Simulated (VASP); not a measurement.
# BaIrO3 (Pm-3m) in VASP: single point with r2SCAN

Aim: the single point of BaIrO3 with r2SCAN.

Program: VASP 6.6.1. These are calculated values, not measurements. Logs are shortened: lines on timing, memory, paths and dates and some standing lists are left out, and cuts for length are marked.

## (1) The cell of the first run

Symmetry: Pm-3m, No. 221, cubic system. The conventional cell has a = 4.094 Å, b = 4.094 Å, c = 4.094 Å, α = 90.00°, β = 90.00°, γ = 90.00°. Ba (site symmetry m-3m) has 12 O at 2.89 Å and 8 Ir at 3.55 Å within 3.8 Å. Within 2.7 Å of Ir (site symmetry m-3m) lie 6 O at 2.05 Å. O (site symmetry 4/mmm) has 2 Ir at 2.05 Å within 2.7 Å.

## (2) Single point, r2SCAN

Contents of POSCAR:

```
BaIrO3
1.0
    4.0938800000      0.0000000000      0.0000000000
    0.0000000000      4.0938800000      0.0000000000
    0.0000000000      0.0000000000      4.0938800000
Ba Ir O
1 1 3
Direct
    0.5000000000      0.5000000000      0.5000000000
    0.0000000000      0.0000000000      0.0000000000
    0.0000000000      0.5000000000      0.0000000000
    0.5000000000      0.0000000000      0.0000000000
    0.0000000000      0.0000000000      0.5000000000
```

Contents of INCAR.step1:

```
ALGO = Normal
EDIFF = 1E-5
ENCUT = 660
GGA = PE
GGA_COMPAT = F
ISMEAR = 0
LASPH = T
LCHARG = F
LREAL = F
LWAVE = T
NBANDS = 26
NELM = 120
PREC = Accurate
SIGMA = 0.1509
```

Contents of INCAR.step2:

```
ALGO = Normal
EDIFF = 1E-6
ENCUT = 660
GGA_COMPAT = F
ISIF = 2
ISMEAR = 0
ISTART = 1
LASPH = T
LCHARG = T
LELF = T
LMIXTAU = T
LREAL = F
LVHAR = T
LWAVE = F
METAGGA = R2SCAN
NBANDS = 26
NELM = 120
PREC = Accurate
SIGMA = 0.1509
```

Contents of KPOINTS:

```
k-points
0
Gamma
  8 8 8
```

Potentials or basis: VASP PAW PBE potentials, release 64 (Ba_sv, Ir, O).

Run with:

```sh
$ cat potpaw_PBE.64/Ba_sv/POTCAR potpaw_PBE.64/Ir/POTCAR potpaw_PBE.64/O/POTCAR > POTCAR
$ cp INCAR.step1 INCAR
$ mpirun -np 1 vasp_std > vasp.out
$ cp INCAR.step2 INCAR
$ mpirun -np 1 vasp_std > vasp.out
```

OUTCAR:

```text
EDIFF = 1E-6
   ENCUT = 660
   ISIF = 2
   ISMEAR = 0
   ISTART = 1
   LASPH = T
   LREAL = F
   METAGGA = R2SCAN
   NELM = 120
   PREC = Accurate

 ion  position               nearest neighbor table
   1  0.500  0.500  0.500-   3 2.89   4 2.89   5 2.89   3 2.89   4 2.89   4 2.89   5 2.89   4 2.89
                             3 2.89   5 2.89   3 2.89   5 2.89   2 3.55   2 3.55   2 3.55   2 3.55
   2  0.000  0.000  0.000-   3 2.05   4 2.05   5 2.05   5 2.05   3 2.05   4 2.05   1 3.55   1 3.55
                             1 3.55   1 3.55   1 3.55   1 3.55   1 3.55   1 3.55
   3  0.000  0.500  0.000-   2 2.05   2 2.05   1 2.89   1 2.89   1 2.89   1 2.89
   4  0.500  0.000  0.000-   2 2.05   2 2.05   1 2.89   1 2.89   1 2.89   1 2.89
   5  0.000  0.000  0.500-   2 2.05   2 2.05   1 2.89   1 2.89   1 2.89   1 2.89

  LATTYP: Found a simple cubic cell.
 ALAT       =     4.0938800000

  Lattice vectors:

 A1 = (   4.0938800000,   0.0000000000,   0.0000000000)
 A2 = (   0.0000000000,   4.0938800000,   0.0000000000)
 A3 = (   0.0000000000,   0.0000000000,   4.0938800000)

Analysis of symmetry for initial positions (statically):
=====================================================================
 Subroutine PRICEL returns:
 Original cell was already a primitive cell.

 Routine SETGRP: Setting up the symmetry group for a
 simple cubic supercell.

 Subroutine GETGRP returns: Found 48 space group operations
 (whereof 48 operations were pure point group operations)
 out of a pool of 48 trial point group operations.

The static configuration has the point symmetry O_h .

Analysis of symmetry for dynamics (positions and initial velocities):
=====================================================================
 Subroutine PRICEL returns:
 Original cell was already a primitive cell.

 Routine SETGRP: Setting up the symmetry group for a
 simple cubic supercell.

 Subroutine GETGRP returns: Found 48 space group operations
 (whereof 48 operations were pure point group operations)
 out of a pool of 48 trial point group operations.

The dynamic configuration has the point symmetry O_h .

 Subroutine INISYM returns: Found 48 space group operations
 (whereof 48 operations are pure point group operations),
 and found     1 'primitive' translations

----------------------------------------------------------------------------------------

                                     Primitive cell

  volume of cell :      68.6128

  direct lattice vectors                    reciprocal lattice vectors
     4.093880000  0.000000000  0.000000000     0.244267052  0.000000000  0.000000000
     0.000000000  4.093880000  0.000000000     0.000000000  0.244267052  0.000000000
     0.000000000  0.000000000  4.093880000     0.000000000  0.000000000  0.244267052

  length of vectors
     4.093880000  4.093880000  4.093880000     0.244267052  0.244267052  0.244267052

  position of ions in fractional coordinates (direct lattice)
     0.500000000  0.500000000  0.500000000
     0.000000000  0.000000000  0.000000000
     0.000000000  0.500000000  0.000000000
     0.500000000  0.000000000  0.000000000
     0.000000000  0.000000000  0.500000000

  ion indices of the primitive-cell ions
   primitive index   ion index
                 1           1
                 2           2
                 3           3
                 4           4
                 5           5

----------------------------------------------------------------------------------------

 KPOINTS: k-points

Automatic generation of k-mesh.
 Grid dimensions read from file:
 generate k-points for:    8    8    8

 Generating k-lattice:

  Cartesian coordinates                     Fractional coordinates (reciprocal lattice)
     0.030533382  0.000000000  0.000000000     0.125000000  0.000000000  0.000000000
     0.000000000  0.030533382  0.000000000     0.000000000  0.125000000  0.000000000
     0.000000000  0.000000000  0.030533382     0.000000000  0.000000000  0.125000000

  Length of vectors
     0.030533382  0.030533382  0.030533382

  Shift w.r.t. Gamma in fractional coordinates (k-lattice)
     0.000000000  0.000000000  0.000000000

 Subroutine IBZKPT returns following result:
 ===========================================

 Found     35 irreducible k-points:

 Following reciprocal coordinates:
            Coordinates               Weight
  0.000000  0.000000  0.000000      1.000000
  0.125000  0.000000  0.000000      6.000000
  0.250000  0.000000  0.000000      6.000000
  0.375000  0.000000  0.000000      6.000000
  0.500000  0.000000  0.000000      3.000000
  0.125000  0.125000  0.000000     12.000000
[... 16 lines left out ...]
  0.375000  0.375000  0.125000     24.000000
  0.500000  0.375000  0.125000     24.000000
 [... further k-points ...]
   k-points           NKPTS =     35   k-points in BZ     NKDIM =     35   number of bands    NBANDS=     26
   number of dos      NEDOS =    301   number of ions     NIONS =      5
   total plane-waves  NPLWV =  46656
   dimension x,y,z NGX =    36 NGY =   36 NGZ =   36
   dimension x,y,z NGXF=    72 NGYF=   72 NGZF=   72
   ions per type =               1   1   3
   NGX,Y,Z   is equivalent  to a cutoff of  14.62, 14.62, 14.62 a.u.
   NGXF,Y,Z  is equivalent  to a cutoff of  29.24, 29.24, 29.24 a.u.
 SYSTEM =  unknown system
   PREC   = accura    normal or accurate (medium, high low for compatibility)
   ISTART =      1    job   : 0-new  1-cont  2-samecut
   ICHARG =      0    charge: 1-file 2-atom 10-const
   ISPIN  =      1    spin polarized calculation?
   LNONCOLLINEAR =      F non collinear calculations
   LSORBIT =      F    spin-orbit coupling
   LASPH  =      T    aspherical Exc in radial PAW
   ENCUT  =  660.0 eV  48.51 Ry    6.96 a.u.   8.58  8.58  8.58*2*pi/ulx,y,z
   NELM   =    120;   NELMIN=  2; NELMDL=  0     # of ELM steps
   EDIFF  = 0.1E-05   stopping-criterion for ELM
   LREAL  =      F    real-space projection
   EDIFFG = 0.1E-04   stopping-criterion for IOM
   NSW    =      0    number of steps for IOM
   IBRION =     -1    ionic relax: 0-MD 1-quasi-New 2-CG
   NFREE  =      0    steps in history (QN), initial steepest desc. (CG)
   ISIF   =      2    stress and relaxation
   ISYM   =      2    0-nonsym 1-usesym 2-fastsym
   POTIM  = 0.5000    time-step for ionic-motion
   TEBEG  =    0.0;   TEEND  =   0.0 temperature during run
   PSTRESS=    0.0 pullay stress
   NELECT =      37.0000    total number of electrons
   NUPDOWN=      -1.0000    fix difference up-down
   EMIN   =  10.00;   EMAX   =-10.00  energy-range for DOS
   EFERMI =   0.00;   METHOD = LEGACY
   ISMEAR =     0;   SIGMA  =   0.15  broadening in eV -4-tet -1-fermi 0-gaus
   EFERMI_NEDOS =   21; number of points for ismear=-14 and -15
   IALGO  =     38    algorithm
   IMIX   =      4    mixing-type and parameters
     AMIX     =   0.40;   BMIX     =  1.00
     AMIX_MAG =   1.60;   BMIX_MAG =  1.00
  volume/ion in A,a.u.               =      13.72        92.60
  Fermi-wavevector in a.u.,A,eV,Ry     =   1.332520  2.518097 24.158623  1.775609
  Thomas-Fermi vector in A             =   2.461448
   LORBIT       =      0    0 simple, 1 ext, 2 COOP (PROOUT), +10 PAW based schemes
   METAGGA = R2SCAN    functional components
   LHFCALC =     F    Hartree Fock is set to
   AEXX    =    0.0000 exact exchange contribution
   IVDW    =     0    specifies the selected vdW correction
   LEPSILON=     F    determine dielectric tensor
   LRPA    =     F    only Hartree local field effects (RPA)
 non-spin polarized calculation
 Gauss-broadening in eV      SIGMA  =   0.15
  energy-cutoff  :      660.00
  volume of cell :       68.61
 maximum number of plane-waves:      2680
 NGX is ok and might be reduce to    36
   NGX = 17   NGY = 17   NGZ = 17

 number of electron      36.9999986 magnetization

 Free energy of the ion-electron system (eV)
  ---------------------------------------------------
  ext. energy  EPLUGINS =         0.00000000
  ---------------------------------------------------
  free energy    TOTEN  =      -105.04543970 eV

  energy without entropy =     -104.99896922  energy(sigma->0) =     -105.02220446

 E-fermi :   4.4112     XC(G=0): -11.9276

 val. band max:        4.4002635687   @ k =   0.5000   0.2500   0.2500
 cond. band min:       4.4852900814   @ k =   0.5000   0.3750   0.0000
 fundamental gap:      0.0850265127
 Fermi energy:         4.4111654833

 k-point     1 :       0.0000    0.0000    0.0000
  band No.  band energies     occupation
      1     -22.7461      2.00000
      2     -15.5496      2.00000
      3     -14.8505      2.00000
      4     -14.8505      2.00000
      5      -7.4817      2.00000
      6      -7.4817      2.00000
[... 18 lines left out ...]
     25      11.8086      0.00000
     26      11.8086      0.00000

 k-point     2 :       0.1250    0.0000    0.0000
  band No.  band energies     occupation
      1     -22.7326      2.00000
      2     -15.5393      2.00000
      3     -14.8470      2.00000
      4     -14.8282      2.00000
      5      -7.4640      2.00000
      6      -7.4640      2.00000
[... 18 lines left out ...]
     25      11.7569      0.00000
     26      11.9529      0.00000

 k-point     3 :       0.2500    0.0000    0.0000
  band No.  band energies     occupation
      1     -22.6996      2.00000
      2     -15.5507      2.00000
      3     -14.8384      2.00000
      4     -14.7281      2.00000
      5      -7.4204      2.00000
      6      -7.4204      2.00000
[... 572 lines left out ...]
 k-point    23 :       0.3750    0.3750    0.1250
  band No.  band energies     occupation
      1     -22.5997      2.00000
      2     -15.1906      2.00000
      3     -14.6707      2.00000
      4     -14.6578      2.00000
      5      -7.6161      2.00000
      6      -7.5689      2.00000
[... 18 lines left out ...]
     25      12.1169      0.00000
     26      12.8408      0.00000

 k-point    24 :       0.5000    0.3750    0.1250
  band No.  band energies     occupation
      1     -22.5899      2.00000
      2     -15.1462      2.00000
      3     -14.6720      2.00000
      4     -14.6198      2.00000
      5      -7.6268      2.00000
      6      -7.5907      2.00000
[... 18 lines left out ...]
     25      12.2575      0.00000
     26      13.2285      0.00000

 [... further k-points ...]

------------------------ aborting loop because EDIFF is reached ----------------------------------------

  FORCE on cell =-STRESS in cart. coord.  units (eV):
  Direction    XX          YY          ZZ          XY          YZ          ZX
  --------------------------------------------------------------------------------------
  -------------------------------------------------------------------------------------
  Total       -2.4035359     -2.4035359     -2.4035359     -0.0000000     -0.0000000      0.0000000
  in kB      -56.1249365    -56.1249365    -56.1249365     -0.0000000     -0.0000000      0.0000000
  external PRESSURE =     -56.1249365 kB  Pullay stress =       0.0000000 kB

 VOLUME and BASIS-vectors are now :
 -----------------------------------------------------------------------------
  energy-cutoff  :      660.00
  volume of cell :       68.61
      direct lattice vectors                 reciprocal lattice vectors
     4.093880000  0.000000000  0.000000000     0.244267052  0.000000000  0.000000000
     0.000000000  4.093880000  0.000000000     0.000000000  0.244267052  0.000000000
     0.000000000  0.000000000  4.093880000     0.000000000  0.000000000  0.244267052

 POSITION                                       TOTAL-FORCE (eV/Angst)
 -----------------------------------------------------------------------------------
      2.04694      2.04694      2.04694         0.000000      0.000000      0.000000
      0.00000      0.00000      0.00000         0.000000      0.000000      0.000000
      0.00000      2.04694      0.00000         0.000000      0.000000      0.000000
      2.04694      0.00000      0.00000         0.000000      0.000000      0.000000
      0.00000      0.00000      2.04694         0.000000      0.000000      0.000000
 -----------------------------------------------------------------------------------
    total drift:                                0.000000      0.000000     -0.000000

  FREE ENERGIE OF THE ION-ELECTRON SYSTEM (eV)
  ---------------------------------------------------
  free  energy   TOTEN  =      -105.0454397040 eV

  energy  without entropy=     -104.9989692244  energy(sigma->0) =     -105.02220446
```

Wall time 4.3 min (1 thread of Intel Xeon 8481C, shared host); peak memory 0.28 GiB.

What came out:

```yaml
Free_energy: -105.0454 eV
Pressure: -5.6 GPa
Band_gap_on_the_k_mesh: zero (an odd number of electrons rules out a gap without spin polarisation)
```

Caveat: the cell stands under tension; the PAW data sets were made with another functional, which shifts forces and pressure a little; spin-orbit coupling is left out, which moves the levels of the heavy elements; an odd number of electrons without spin polarisation forces a metal; a magnetic or distorted state may lie lower.

The gap in the log of VASP goes by the Fermi energy; the results here count the filled bands.